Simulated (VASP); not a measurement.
# Zr2SiTe2As in VASP: work function with PBE

Aim: the work function of Zr2SiTe2As with PBE.

Everything below comes from runs of VASP 6.6.1. Logs are shortened: lines on timing, memory, paths and dates and some standing lists are left out, and cuts for length are marked.

**1. The cell of the first run**

The cell holds a slab with vacuum, 12 atoms: a = 3.753 Å, b = 3.753 Å, c = 32.256 Å, α = 90.00°, β = 90.00°, γ = 90.00°.

**2. Work function, PBE (the (0 0 1) slab of Zr2SiTe2As, cut from the database cell, not relaxed)**

Contents of INCAR:

```
SYSTEM = Zr2SiTe2As
PREC = Accurate
ENCUT = 520
EDIFF = 1E-7
ISMEAR = 0
SIGMA = 0.05
LREAL = .False.
LASPH = .True.
NELM = 60
ALGO = Normal
ISIF = 2
LWAVE = .False.
LCHARG = .True.
LDIPOL = .True.
IDIPOL = 3
DIPOL = 0.5 0.5 0.500
GGA = PE
LELF = .True.
LVHAR = .True.
LVACPOTAV = .True.
```

Contents of KPOINTS:

```
regular mesh
0
Gamma
  7 7 1
  0 0 0
```

Contents of POSCAR:

```
Zr2SiTe2As
1.0
    3.7525240000      0.0000000000      0.0000000000
    0.0000000000      3.7525240000      0.0000000000
    0.0000000000      0.0000000000     32.2556187346
Te Zr Si As
4 4 2 2
Direct
    0.0000000000      0.5000000000      0.2325176293
    0.5000000000      0.0000000000      0.4488692917
    0.0000000000      0.5000000000      0.5511307083
    0.5000000000      0.0000000000      0.7674823707
    0.5000000000      0.0000000000      0.2757527869
    0.0000000000      0.5000000000      0.4056341341
    0.5000000000      0.0000000000      0.5943658659
    0.0000000000      0.5000000000      0.7242472131
    0.5000000000      0.5000000000      0.3406934605
    0.5000000000      0.5000000000      0.6593065395
    0.0000000000      0.0000000000      0.3406934605
    0.0000000000      0.0000000000      0.6593065395
```

Potentials or basis: VASP PAW PBE potentials, release 64 (Te, Zr_sv, Si, As).

Started as:

```sh
$ cat potpaw_PBE.64/Te/POTCAR potpaw_PBE.64/Zr_sv/POTCAR potpaw_PBE.64/Si/POTCAR potpaw_PBE.64/As/POTCAR > POTCAR
$ mpirun -np 1 vasp_std > vasp.out
```

OUTCAR:

```text
SYSTEM = Zr2SiTe2As
   PREC = Accurate
   ENCUT = 520
   EDIFF = 1E-7
   ISMEAR = 0
   LREAL = .False.
   LASPH = .True.
   NELM = 60
   ISIF = 2
   GGA = PE

 ion  position               nearest neighbor table
   1  0.000  0.500  0.233-   5 3.00   5 3.00   5 3.00   5 3.00
   2  0.500  0.000  0.449-   6 3.00   6 3.00   6 3.00   6 3.00
   3  0.000  0.500  0.551-   7 3.00   7 3.00   7 3.00   7 3.00
   4  0.500  0.000  0.767-   8 3.00   8 3.00   8 3.00   8 3.00
   5  0.500  0.000  0.276-   9 2.81  11 2.81   9 2.81  11 2.81   1 3.00   1 3.00   1 3.00   1 3.00

   6  0.000  0.500  0.406-   9 2.81  11 2.81  11 2.81   9 2.81   2 3.00   2 3.00   2 3.00   2 3.00

   7  0.500  0.000  0.594-  10 2.81  12 2.81  10 2.81  12 2.81   3 3.00   3 3.00   3 3.00   3 3.00

   8  0.000  0.500  0.724-  10 2.81  12 2.81  12 2.81  10 2.81   4 3.00   4 3.00   4 3.00   4 3.00

   9  0.500  0.500  0.341-  11 2.65  11 2.65  11 2.65  11 2.65   6 2.81   6 2.81   5 2.81   5 2.81

  10  0.500  0.500  0.659-  12 2.65  12 2.65  12 2.65  12 2.65   8 2.81   8 2.81   7 2.81   7 2.81

  11  0.000  0.000  0.341-   9 2.65   9 2.65   9 2.65   9 2.65   6 2.81   5 2.81   5 2.81   6 2.81

  12  0.000  0.000  0.659-  10 2.65  10 2.65  10 2.65  10 2.65   8 2.81   7 2.81   7 2.81   8 2.81

  LATTYP: Found a simple tetragonal cell.
 ALAT       =     3.7525240000
 C/A-ratio  =     8.5957128414

  Lattice vectors:

 A1 = (   3.7525240000,   0.0000000000,   0.0000000000)
 A2 = (   0.0000000000,   3.7525240000,   0.0000000000)
 A3 = (   0.0000000000,   0.0000000000,  32.2556187346)

Analysis of symmetry for initial positions (statically):
=====================================================================
 Subroutine PRICEL returns:
 Original cell was already a primitive cell.

 Routine SETGRP: Setting up the symmetry group for a
 simple tetragonal supercell.

 Subroutine GETGRP returns: Found  8 space group operations
 (whereof  8 operations were pure point group operations)
 out of a pool of 16 trial point group operations.

The static configuration has the point symmetry D_2d.

Analysis of symmetry for dynamics (positions and initial velocities):
=====================================================================
 Subroutine PRICEL returns:
 Original cell was already a primitive cell.

 Routine SETGRP: Setting up the symmetry group for a
 simple tetragonal supercell.

 Subroutine GETGRP returns: Found  8 space group operations
 (whereof  8 operations were pure point group operations)
 out of a pool of 16 trial point group operations.

The dynamic configuration has the point symmetry D_2d.

 Subroutine INISYM returns: Found  8 space group operations
 (whereof  8 operations are pure point group operations),
 and found     1 'primitive' translations

----------------------------------------------------------------------------------------

                                     Primitive cell

  volume of cell :     454.2054

  direct lattice vectors                    reciprocal lattice vectors
     3.752524000  0.000000000  0.000000000     0.266487303  0.000000000  0.000000000
     0.000000000  3.752524000  0.000000000     0.000000000  0.266487303  0.000000000
     0.000000000  0.000000000 32.255618735     0.000000000  0.000000000  0.031002351

  length of vectors
     3.752524000  3.752524000 32.255618735     0.266487303  0.266487303  0.031002351

  position of ions in fractional coordinates (direct lattice)
     0.000000000  0.500000000  0.232517629
     0.500000000  0.000000000  0.448869292
     0.000000000  0.500000000  0.551130708
     0.500000000  0.000000000  0.767482371
     0.500000000  0.000000000  0.275752787
     0.000000000  0.500000000  0.405634134
     0.500000000  0.000000000  0.594365866
     0.000000000  0.500000000  0.724247213
     0.500000000  0.500000000  0.340693460
     0.500000000  0.500000000  0.659306540
     0.000000000  0.000000000  0.340693460
     0.000000000  0.000000000  0.659306540

  ion indices of the primitive-cell ions
   primitive index   ion index
                 1           1
                 2           2
                 3           3
                 4           4
                 5           5
                 6           6
                 7           7
                 8           8
                 9           9
                10          10
                11          11
                12          12

----------------------------------------------------------------------------------------

 KPOINTS: regular mesh

Automatic generation of k-mesh.
 Grid dimensions read from file:
 generate k-points for:    7    7    1

 Generating k-lattice:

  Cartesian coordinates                     Fractional coordinates (reciprocal lattice)
     0.038069615  0.000000000  0.000000000     0.142857143  0.000000000  0.000000000
     0.000000000  0.038069615  0.000000000     0.000000000  0.142857143  0.000000000
     0.000000000  0.000000000  0.031002351     0.000000000  0.000000000  1.000000000

  Length of vectors
     0.038069615  0.038069615  0.031002351

  Shift w.r.t. Gamma in fractional coordinates (k-lattice)
     0.000000000  0.000000000  0.000000000

 Subroutine IBZKPT returns following result:
 ===========================================

 Found     10 irreducible k-points:

 Following reciprocal coordinates:
            Coordinates               Weight
  0.000000  0.000000  0.000000      1.000000
  0.142857  0.000000  0.000000      4.000000
  0.285714  0.000000  0.000000      4.000000
  0.428571  0.000000  0.000000      4.000000
  0.142857  0.142857  0.000000      4.000000
  0.285714  0.142857  0.000000      8.000000
  0.428571  0.142857  0.000000      8.000000
  0.285714  0.285714  0.000000      4.000000
  0.428571  0.285714  0.000000      8.000000
  0.428571  0.428571  0.000000      4.000000
   k-points           NKPTS =     10   k-points in BZ     NKDIM =     10   number of bands    NBANDS=     54
   number of dos      NEDOS =    301   number of ions     NIONS =     12
   total plane-waves  NPLWV = 188160
   dimension x,y,z NGX =    28 NGY =   28 NGZ =  240
   dimension x,y,z NGXF=    56 NGYF=   56 NGZF=  480
   ions per type =               4   4   2   2
   NGX,Y,Z   is equivalent  to a cutoff of  12.40, 12.40, 12.37 a.u.
   NGXF,Y,Z  is equivalent  to a cutoff of  24.81, 24.81, 24.74 a.u.
 SYSTEM =  Zr2SiTe2As
   PREC   = accura    normal or accurate (medium, high low for compatibility)
   ISTART =      0    job   : 0-new  1-cont  2-samecut
   ICHARG =      2    charge: 1-file 2-atom 10-const
   ISPIN  =      1    spin polarized calculation?
   LNONCOLLINEAR =      F non collinear calculations
   LSORBIT =      F    spin-orbit coupling
   LASPH  =      T    aspherical Exc in radial PAW
   ENCUT  =  520.0 eV  38.22 Ry    6.18 a.u.   6.98  6.98 59.97*2*pi/ulx,y,z
   NELM   =     60;   NELMIN=  2; NELMDL= -5     # of ELM steps
   EDIFF  = 0.1E-06   stopping-criterion for ELM
   LREAL  =      F    real-space projection
   EDIFFG = 0.1E-05   stopping-criterion for IOM
   NSW    =      0    number of steps for IOM
   IBRION =     -1    ionic relax: 0-MD 1-quasi-New 2-CG
   NFREE  =      0    steps in history (QN), initial steepest desc. (CG)
   ISIF   =      2    stress and relaxation
   ISYM   =      2    0-nonsym 1-usesym 2-fastsym
   POTIM  = 0.5000    time-step for ionic-motion
   TEBEG  =    0.0;   TEEND  =   0.0 temperature during run
   PSTRESS=    0.0 pullay stress
   NELECT =      90.0000    total number of electrons
   NUPDOWN=      -1.0000    fix difference up-down
   EMIN   =  10.00;   EMAX   =-10.00  energy-range for DOS
   EFERMI =   0.00;   METHOD = LEGACY
   ISMEAR =     0;   SIGMA  =   0.05  broadening in eV -4-tet -1-fermi 0-gaus
   EFERMI_NEDOS =   21; number of points for ismear=-14 and -15
   IALGO  =     38    algorithm
   IMIX   =      4    mixing-type and parameters
     AMIX     =   0.40;   BMIX     =  1.00
     AMIX_MAG =   1.60;   BMIX_MAG =  1.00
  volume/ion in A,a.u.               =      37.85       255.43
  Fermi-wavevector in a.u.,A,eV,Ry     =   0.954417  1.803587 12.393711  0.910912
  Thomas-Fermi vector in A             =   2.083162
   LORBIT       =      0    0 simple, 1 ext, 2 COOP (PROOUT), +10 PAW based schemes
   GGA     = PE    functional components
   LHFCALC =     F    Hartree Fock is set to
   AEXX    =    0.0000 exact exchange contribution
   IVDW    =     0    specifies the selected vdW correction
   LEPSILON=     F    determine dielectric tensor
   LRPA    =     F    only Hartree local field effects (RPA)
 non-spin polarized calculation
 Gauss-broadening in eV      SIGMA  =   0.05
  energy-cutoff  :      520.00
  volume of cell :      454.21
 maximum number of plane-waves:     12276
 NGX is ok and might be reduce to    28
   NGX = 13   NGY = 13   NGZ =119

 dipolmoment           0.000000      0.000000     -0.000000 electrons x Angstroem

 number of electron      90.0000002 magnetization

 dipolmoment           0.000000      0.000000      0.000000 electrons x Angstroem

 Free energy of the ion-electron system (eV)
  ---------------------------------------------------
  ext. energy  EPLUGINS =         0.00000000
  ---------------------------------------------------
  free energy    TOTEN  =       -77.09675955 eV

  energy without entropy =      -77.09446064  energy(sigma->0) =      -77.09561010

 E-fermi :   3.1383     XC(G=0):  -6.7788

 val. band max:        3.0572776211   @ k =   0.4286   0.1429   0.0000
 cond. band min:       3.1595635545   @ k =   0.2857   0.0000   0.0000
 fundamental gap:      0.1022859334
 Fermi energy:         3.1383254136

 k-point     1 :       0.0000    0.0000    0.0000
  band No.  band energies     occupation
      1     -46.1876      2.00000
      2     -46.1876      2.00000
      3     -46.1789      2.00000
      4     -46.1789      2.00000
      5     -24.3127      2.00000
      6     -24.3126      2.00000
[... 46 lines left out ...]
     53       4.9054      0.00000
     54       4.9430      0.00000

 k-point     2 :       0.1429    0.0000    0.0000
  band No.  band energies     occupation
      1     -46.1863      2.00000
      2     -46.1863      2.00000
      3     -46.1776      2.00000
      4     -46.1776      2.00000
      5     -24.3079      2.00000
      6     -24.3077      2.00000
[... 46 lines left out ...]
     53       5.0284      0.00000
     54       5.0411      0.00000

 k-point     3 :       0.2857    0.0000    0.0000
  band No.  band energies     occupation
      1     -46.1835      2.00000
      2     -46.1834      2.00000
      3     -46.1748      2.00000
      4     -46.1747      2.00000
      5     -24.2970      2.00000
      6     -24.2963      2.00000
[... 46 lines left out ...]
     53       4.9239      0.00000
     54       4.9778      0.00000
[... 286 lines left out ...]
 k-point     9 :       0.4286    0.2857    0.0000
  band No.  band energies     occupation
      1     -46.1772      2.00000
      2     -46.1771      2.00000
      3     -46.1685      2.00000
      4     -46.1684      2.00000
      5     -24.2984      2.00000
      6     -24.2865      2.00000
[... 46 lines left out ...]
     53       5.6720      0.00000
     54       5.7792      0.00000

 k-point    10 :       0.4286    0.4286    0.0000
  band No.  band energies     occupation
      1     -46.1749      2.00000
      2     -46.1749      2.00000
      3     -46.1662      2.00000
      4     -46.1662      2.00000
      5     -24.2911      2.00000
      6     -24.2911      2.00000
[... 46 lines left out ...]
     53       5.8836      0.00000
     54       5.9858      0.00000

------------------------ aborting loop because EDIFF is reached ----------------------------------------

  FORCE on cell =-STRESS in cart. coord.  units (eV):
  Direction    XX          YY          ZZ          XY          YZ          ZX
  --------------------------------------------------------------------------------------
  -------------------------------------------------------------------------------------
  Total       -0.7982101     -0.7982101     -1.3847197      0.0000000      0.0000000     -0.0000000
  in kB       -2.8156292     -2.8156292     -4.8845001      0.0000000      0.0000000     -0.0000000
  external PRESSURE =      -3.5052529 kB  Pullay stress =       0.0000000 kB

 VOLUME and BASIS-vectors are now :
 -----------------------------------------------------------------------------
  energy-cutoff  :      520.00
  volume of cell :      454.21
      direct lattice vectors                 reciprocal lattice vectors
     3.752524000  0.000000000  0.000000000     0.266487303  0.000000000  0.000000000
     0.000000000  3.752524000  0.000000000     0.000000000  0.266487303  0.000000000
     0.000000000  0.000000000 32.255618735     0.000000000  0.000000000  0.031002351

 POSITION                                       TOTAL-FORCE (eV/Angst)
 -----------------------------------------------------------------------------------
      0.00000      1.87626      7.50000        -0.000000     -0.000000      0.062206
      1.87626      0.00000     14.47856        -0.000000      0.000000     -0.128841
      0.00000      1.87626     17.77706        -0.000000     -0.000000      0.128841
      1.87626      0.00000     24.75562        -0.000000      0.000000     -0.062206
      1.87626      0.00000      8.89458         0.000000      0.000000      0.070231
      0.00000      1.87626     13.08398        -0.000000      0.000000     -0.042044
      1.87626      0.00000     19.17164        -0.000000     -0.000000      0.042044
      0.00000      1.87626     23.36104        -0.000000      0.000000     -0.070231
      1.87626      1.87626     10.98928        -0.000000     -0.000000     -0.001204
      1.87626      1.87626     21.26634        -0.000000     -0.000000      0.001204
      0.00000      0.00000     10.98928        -0.000000     -0.000000     -0.006264
      0.00000      0.00000     21.26634         0.000000      0.000000      0.006264
 -----------------------------------------------------------------------------------
    total drift:                                0.000000     -0.000000      0.000000

  FREE ENERGIE OF THE ION-ELECTRON SYSTEM (eV)
  ---------------------------------------------------
  free  energy   TOTEN  =       -77.0967595511 eV

  energy  without entropy=      -77.0944606393  energy(sigma->0) =      -77.09561010

 vacuum level on the upper side and lower side of the slab         7.770         7.770
```

Wall time 11 min (1 thread of Intel Xeon Platinum 8259CL at 2.50GHz (Skylake/Cascade Lake), shared host); peak memory 0.57 GiB.

What came out:

```yaml
Free_energy: -77.0968 eV
Largest_force: 0.129 eV/Å
Band_gap_on_the_k_mesh: none (metal or under the smearing width)
Work_function_of_the_upper_face: 4.63 eV
Work_function_of_the_lower_face: 4.63 eV
```

Forces on the atoms (eV/Å):
```
Te   0.000  0.000  0.062
Te   0.000  0.000 -0.129
Te   0.000  0.000  0.129
Te   0.000  0.000 -0.062
Zr   0.000  0.000  0.070
Zr   0.000  0.000 -0.042
Zr   0.000  0.000  0.042
Zr   0.000  0.000 -0.070
Si   0.000  0.000 -0.001
Si   0.000  0.000  0.001
As   0.000  0.000 -0.006
As   0.000  0.000  0.006
```

Levels at points of the mesh, in eV from the Fermi level:
```
           k point  band 40  band 41  band 42  band 43  band 44  band 45  band 46  band 47  band 48  band 49
(0.00, 0.00, 0.00)    -1.21    -1.04    -1.04    -0.92    -0.92     0.18     0.19     0.65     0.87     1.57
```
